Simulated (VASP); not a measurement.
# ScPd (Pm-3m) in VASP: settings compared, part 2 of 2

VASP 6.6.1. The steps go on from the part before.

**3. Relaxation of cell and atoms, PBEsol**

Input file INCAR:

```
SYSTEM = ScPd
PREC = Accurate
ENCUT = 600
EDIFF = 1E-7
ISMEAR = -1
SIGMA = 0.1
LREAL = .False.
LASPH = .True.
NELM = 100
ALGO = Normal
ISIF = 3
LWAVE = .False.
LCHARG = .False.
GGA = PS
IBRION = 2
NSW = 80
EDIFFG = -0.02
```

Input file KPOINTS:

```
regular mesh
0
Gamma
  7 7 7
  0 0 0
```

Input file POSCAR:

```
ScPd
1.0
    3.2830000000      0.0000000000      0.0000000000
    0.0000000000      3.2830000000      0.0000000000
    0.0000000000      0.0000000000      3.2830000000
Sc Pd
1 1
Direct
    0.5000000000      0.5000000000      0.5000000000
    0.0000000000      0.0000000000      0.0000000000
```

Potentials or basis: VASP PAW PBE potentials, release 64 (Sc_sv, Pd).

The run is started by

```console
> cat potpaw_PBE.64/Sc_sv/POTCAR potpaw_PBE.64/Pd/POTCAR > POTCAR
> mpirun -np 1 vasp_std > vasp.out
```

OUTCAR:

```text
SYSTEM = ScPd
   PREC = Accurate
   ENCUT = 600
   EDIFF = 1E-7
   ISMEAR = -1
   LREAL = .False.
   LASPH = .True.
   NELM = 100
   ISIF = 3
   GGA = PS
   IBRION = 2
   NSW = 80
   EDIFFG = -0.02

 ion  position               nearest neighbor table
   1  0.500  0.500  0.500-   2 2.84   2 2.84   2 2.84   2 2.84   2 2.84   2 2.84   2 2.84   2 2.84

   2  0.000  0.000  0.000-   1 2.84   1 2.84   1 2.84   1 2.84   1 2.84   1 2.84   1 2.84   1 2.84

  LATTYP: Found a simple cubic cell.
 ALAT       =     3.2830000000

  Lattice vectors:

 A1 = (   3.2830000000,   0.0000000000,   0.0000000000)
 A2 = (   0.0000000000,   3.2830000000,   0.0000000000)
 A3 = (   0.0000000000,   0.0000000000,   3.2830000000)

Analysis of symmetry for initial positions (statically):
=====================================================================
 Subroutine PRICEL returns:
 Original cell was already a primitive cell.

 Routine SETGRP: Setting up the symmetry group for a
 simple cubic supercell.

 Subroutine GETGRP returns: Found 48 space group operations
 (whereof 48 operations were pure point group operations)
 out of a pool of 48 trial point group operations.

The static configuration has the point symmetry O_h .

Analysis of symmetry for dynamics (positions and initial velocities):
=====================================================================
 Subroutine PRICEL returns:
 Original cell was already a primitive cell.

 Routine SETGRP: Setting up the symmetry group for a
 simple cubic supercell.

 Subroutine GETGRP returns: Found 48 space group operations
 (whereof 48 operations were pure point group operations)
 out of a pool of 48 trial point group operations.

The dynamic configuration has the point symmetry O_h .

 Subroutine INISYM returns: Found 48 space group operations
 (whereof 48 operations are pure point group operations),
 and found     1 'primitive' translations

----------------------------------------------------------------------------------------

                                     Primitive cell

  volume of cell :      35.3845

  direct lattice vectors                    reciprocal lattice vectors
     3.283000000  0.000000000  0.000000000     0.304599452  0.000000000  0.000000000
     0.000000000  3.283000000  0.000000000     0.000000000  0.304599452  0.000000000
     0.000000000  0.000000000  3.283000000     0.000000000  0.000000000  0.304599452

  length of vectors
     3.283000000  3.283000000  3.283000000     0.304599452  0.304599452  0.304599452

  position of ions in fractional coordinates (direct lattice)
     0.500000000  0.500000000  0.500000000
     0.000000000  0.000000000  0.000000000

  ion indices of the primitive-cell ions
   primitive index   ion index
                 1           1
                 2           2

----------------------------------------------------------------------------------------

 KPOINTS: regular mesh

Automatic generation of k-mesh.
 Grid dimensions read from file:
 generate k-points for:    7    7    7

 Generating k-lattice:

  Cartesian coordinates                     Fractional coordinates (reciprocal lattice)
     0.043514207  0.000000000  0.000000000     0.142857143  0.000000000  0.000000000
     0.000000000  0.043514207  0.000000000     0.000000000  0.142857143  0.000000000
     0.000000000  0.000000000  0.043514207     0.000000000  0.000000000  0.142857143

  Length of vectors
     0.043514207  0.043514207  0.043514207

  Shift w.r.t. Gamma in fractional coordinates (k-lattice)
     0.000000000  0.000000000  0.000000000

 Subroutine IBZKPT returns following result:
 ===========================================

 Found     20 irreducible k-points:

 Following reciprocal coordinates:
            Coordinates               Weight
  0.000000  0.000000  0.000000      1.000000
  0.142857  0.000000  0.000000      6.000000
  0.285714  0.000000  0.000000      6.000000
  0.428571  0.000000  0.000000      6.000000
  0.142857  0.142857  0.000000     12.000000
  0.285714  0.142857  0.000000     24.000000
[... 12 lines left out ...]
  0.428571  0.428571  0.285714     24.000000
  0.428571  0.428571  0.428571      8.000000
   k-points           NKPTS =     20   k-points in BZ     NKDIM =     20   number of bands    NBANDS=     14
   number of dos      NEDOS =    301   number of ions     NIONS =      2
   total plane-waves  NPLWV =  21952
   dimension x,y,z NGX =    28 NGY =   28 NGZ =   28
   dimension x,y,z NGXF=    56 NGYF=   56 NGZF=   56
   ions per type =               1   1
   NGX,Y,Z   is equivalent  to a cutoff of  14.18, 14.18, 14.18 a.u.
   NGXF,Y,Z  is equivalent  to a cutoff of  28.36, 28.36, 28.36 a.u.
 SYSTEM =  ScPd
   PREC   = accura    normal or accurate (medium, high low for compatibility)
   ISTART =      0    job   : 0-new  1-cont  2-samecut
   ICHARG =      2    charge: 1-file 2-atom 10-const
   ISPIN  =      1    spin polarized calculation?
   LNONCOLLINEAR =      F non collinear calculations
   LSORBIT =      F    spin-orbit coupling
   LASPH  =      T    aspherical Exc in radial PAW
   ENCUT  =  600.0 eV  44.10 Ry    6.64 a.u.   6.56  6.56  6.56*2*pi/ulx,y,z
   NELM   =    100;   NELMIN=  2; NELMDL= -5     # of ELM steps
   EDIFF  = 0.1E-06   stopping-criterion for ELM
   LREAL  =      F    real-space projection
   EDIFFG = -.2E-01   stopping-criterion for IOM
   NSW    =     80    number of steps for IOM
   IBRION =      2    ionic relax: 0-MD 1-quasi-New 2-CG
   NFREE  =      1    steps in history (QN), initial steepest desc. (CG)
   ISIF   =      3    stress and relaxation
   ISYM   =      2    0-nonsym 1-usesym 2-fastsym
   POTIM  = 0.5000    time-step for ionic-motion
   TEBEG  =    0.0;   TEEND  =   0.0 temperature during run
   PSTRESS=    0.0 pullay stress
   NELECT =      21.0000    total number of electrons
   NUPDOWN=      -1.0000    fix difference up-down
   EMIN   =  10.00;   EMAX   =-10.00  energy-range for DOS
   EFERMI =   0.00;   METHOD = LEGACY
   ISMEAR =    -1;   SIGMA  =   0.10  broadening in eV -4-tet -1-fermi 0-gaus
   EFERMI_NEDOS =   21; number of points for ismear=-14 and -15
   IALGO  =     38    algorithm
   IMIX   =      4    mixing-type and parameters
     AMIX     =   0.40;   BMIX     =  1.00
     AMIX_MAG =   1.60;   BMIX_MAG =  1.00
  volume/ion in A,a.u.               =      17.69       119.39
  Fermi-wavevector in a.u.,A,eV,Ry     =   1.375763  2.599816 25.752082  1.892725
  Thomas-Fermi vector in A             =   2.501069
   LORBIT       =      0    0 simple, 1 ext, 2 COOP (PROOUT), +10 PAW based schemes
   GGA     = PS    functional components
   LHFCALC =     F    Hartree Fock is set to
   AEXX    =    0.0000 exact exchange contribution
   IVDW    =     0    specifies the selected vdW correction
   LEPSILON=     F    determine dielectric tensor
   LRPA    =     F    only Hartree local field effects (RPA)
 conjugate gradient relaxation of ions
 non-spin polarized calculation
  energy-cutoff  :      600.00
  volume of cell :       35.38
 maximum number of plane-waves:      1197
 NGX is ok and might be reduce to    28
   NGX = 13   NGY = 13   NGZ = 13

--------------------------------------- Ionic step        1  -------------------------------------------

 number of electron      21.0000004 magnetization

 Free energy of the ion-electron system (eV)
  ---------------------------------------------------
  ext. energy  EPLUGINS =         0.00000000
  ---------------------------------------------------
  free energy    TOTEN  =       -14.34598610 eV

  energy without entropy =      -14.28555805  energy(sigma->0) =      -14.31577208

------------------------ aborting loop because EDIFF is reached ----------------------------------------

  FORCE on cell =-STRESS in cart. coord.  units (eV):
  Direction    XX          YY          ZZ          XY          YZ          ZX
  --------------------------------------------------------------------------------------
  -------------------------------------------------------------------------------------
  Total       -0.2676622     -0.2676622     -0.2676622     -0.0000000      0.0000000     -0.0000000
  in kB      -12.1195096    -12.1195096    -12.1195096     -0.0000000      0.0000000     -0.0000000
  external PRESSURE =     -12.1195096 kB  Pullay stress =       0.0000000 kB
[... 57 lines left out ...]
  energy  without entropy=      -14.2853960821  energy(sigma->0) =      -14.31577700

--------------------------------------- Ionic step        3  -------------------------------------------

 number of electron      21.0000005 magnetization

 Free energy of the ion-electron system (eV)
  ---------------------------------------------------
  ext. energy  EPLUGINS =         0.00000000
  ---------------------------------------------------
  free energy    TOTEN  =       -14.34734348 eV

  energy without entropy =      -14.28675140  energy(sigma->0) =      -14.31704744

 E-fermi :   7.3244     XC(G=0): -11.9162

 val. band max:        7.2941628630   @ k =   0.4286   0.4286   0.2857
 cond. band min:       7.4879312207   @ k =   0.4286   0.0000   0.0000
 fundamental gap:      0.1937683576
 Fermi energy:         7.3244401687

 k-point     1 :       0.0000    0.0000    0.0000
  band No.  band energies     occupation
      1     -42.1813      2.00000
      2     -20.7981      2.00000
      3     -20.7981      2.00000
      4     -20.7981      2.00000
      5       0.5588      2.00000
      6       2.6517      2.00000
      7       2.6517      2.00000
      8       4.5294      2.00000
      9       4.5294      2.00000
     10       4.5294      2.00000
     11       8.5959      0.00001
     12       8.5959      0.00001
     13      10.7381      0.00000
     14      10.7381      0.00000
[... 350 lines left out ...]
  FREE ENERGIE OF THE ION-ELECTRON SYSTEM (eV)
  ---------------------------------------------------
  free  energy   TOTEN  =       -14.3473434844 eV

  energy  without entropy=      -14.2867513977  energy(sigma->0) =      -14.31704744

 reached required accuracy - stopping structural energy minimisation
```

OSZICAR:

```text
N       E                     dE             d eps       ncg     rms          rms(c)
DAV:   1     0.233816389120E+03    0.23382E+03   -0.11231E+04   560   0.172E+03
DAV:   2     0.305079694323E+01   -0.23077E+03   -0.22682E+03   566   0.471E+02
DAV:   3    -0.155915290341E+02   -0.18642E+02   -0.17983E+02   916   0.128E+02
[... 29 lines left out ...]
DAV:   5    -0.143473463185E+02    0.68733E-05   -0.22542E-04   676   0.150E-01    0.168E-02
DAV:   6    -0.143473430918E+02    0.32267E-05   -0.30181E-05   902   0.759E-02    0.445E-03
DAV:   7    -0.143473433564E+02   -0.26466E-06   -0.11497E-06   612   0.983E-03    0.203E-03
DAV:   8    -0.143473434720E+02   -0.11561E-06   -0.32106E-07   530   0.587E-03    0.376E-04
DAV:   9    -0.143473434844E+02   -0.12365E-07   -0.12146E-08   298   0.151E-03
   3 F= -.14347343E+02 E0= -.14317047E+02  d E =-.135738E-02
```

Run time: 33 s. Hardware: 1 thread of Intel Xeon Platinum 8259CL at 2.50GHz (Skylake/Cascade Lake), shared host; peak memory 0.17 GiB.

Results:

- Free energy: -14.3473 eV
- Relaxed volume: 17.51 Å³/atom
- Relaxed cell: a = 3.272 Å, b = 3.272 Å, c = 3.272 Å, α = 90.00°, β = 90.00°, γ = 90.00°
- Space group after relaxing (to 0.05 Å): Pm-3m (No. 221)
- Energy gained by relaxing: 0.7 meV/atom
- Ionic steps: 3
- Pressure after relaxing: 0.0 GPa

Step by step:
```csv
step,energy change (eV),largest force (eV/Å),pressure (GPa),volume (Å³)
1,0.0000,0.0000,-1.21,35.38
2,-0.0002,0.0000,1.17,34.70
3,-0.0014,0.0000,0.00,35.03
```

Final structure:
```
CELL_PARAMETERS angstrom
3.27200 0.00000 0.00000
0.00000 3.27200 0.00000
0.00000 0.00000 3.27200
ATOMIC_POSITIONS crystal
Sc 0.50000 0.50000 0.50000
Pd 0.00000 0.00000 0.00000
```

Caveat: the PAW data sets were made with another functional, which shifts forces and pressure a little.
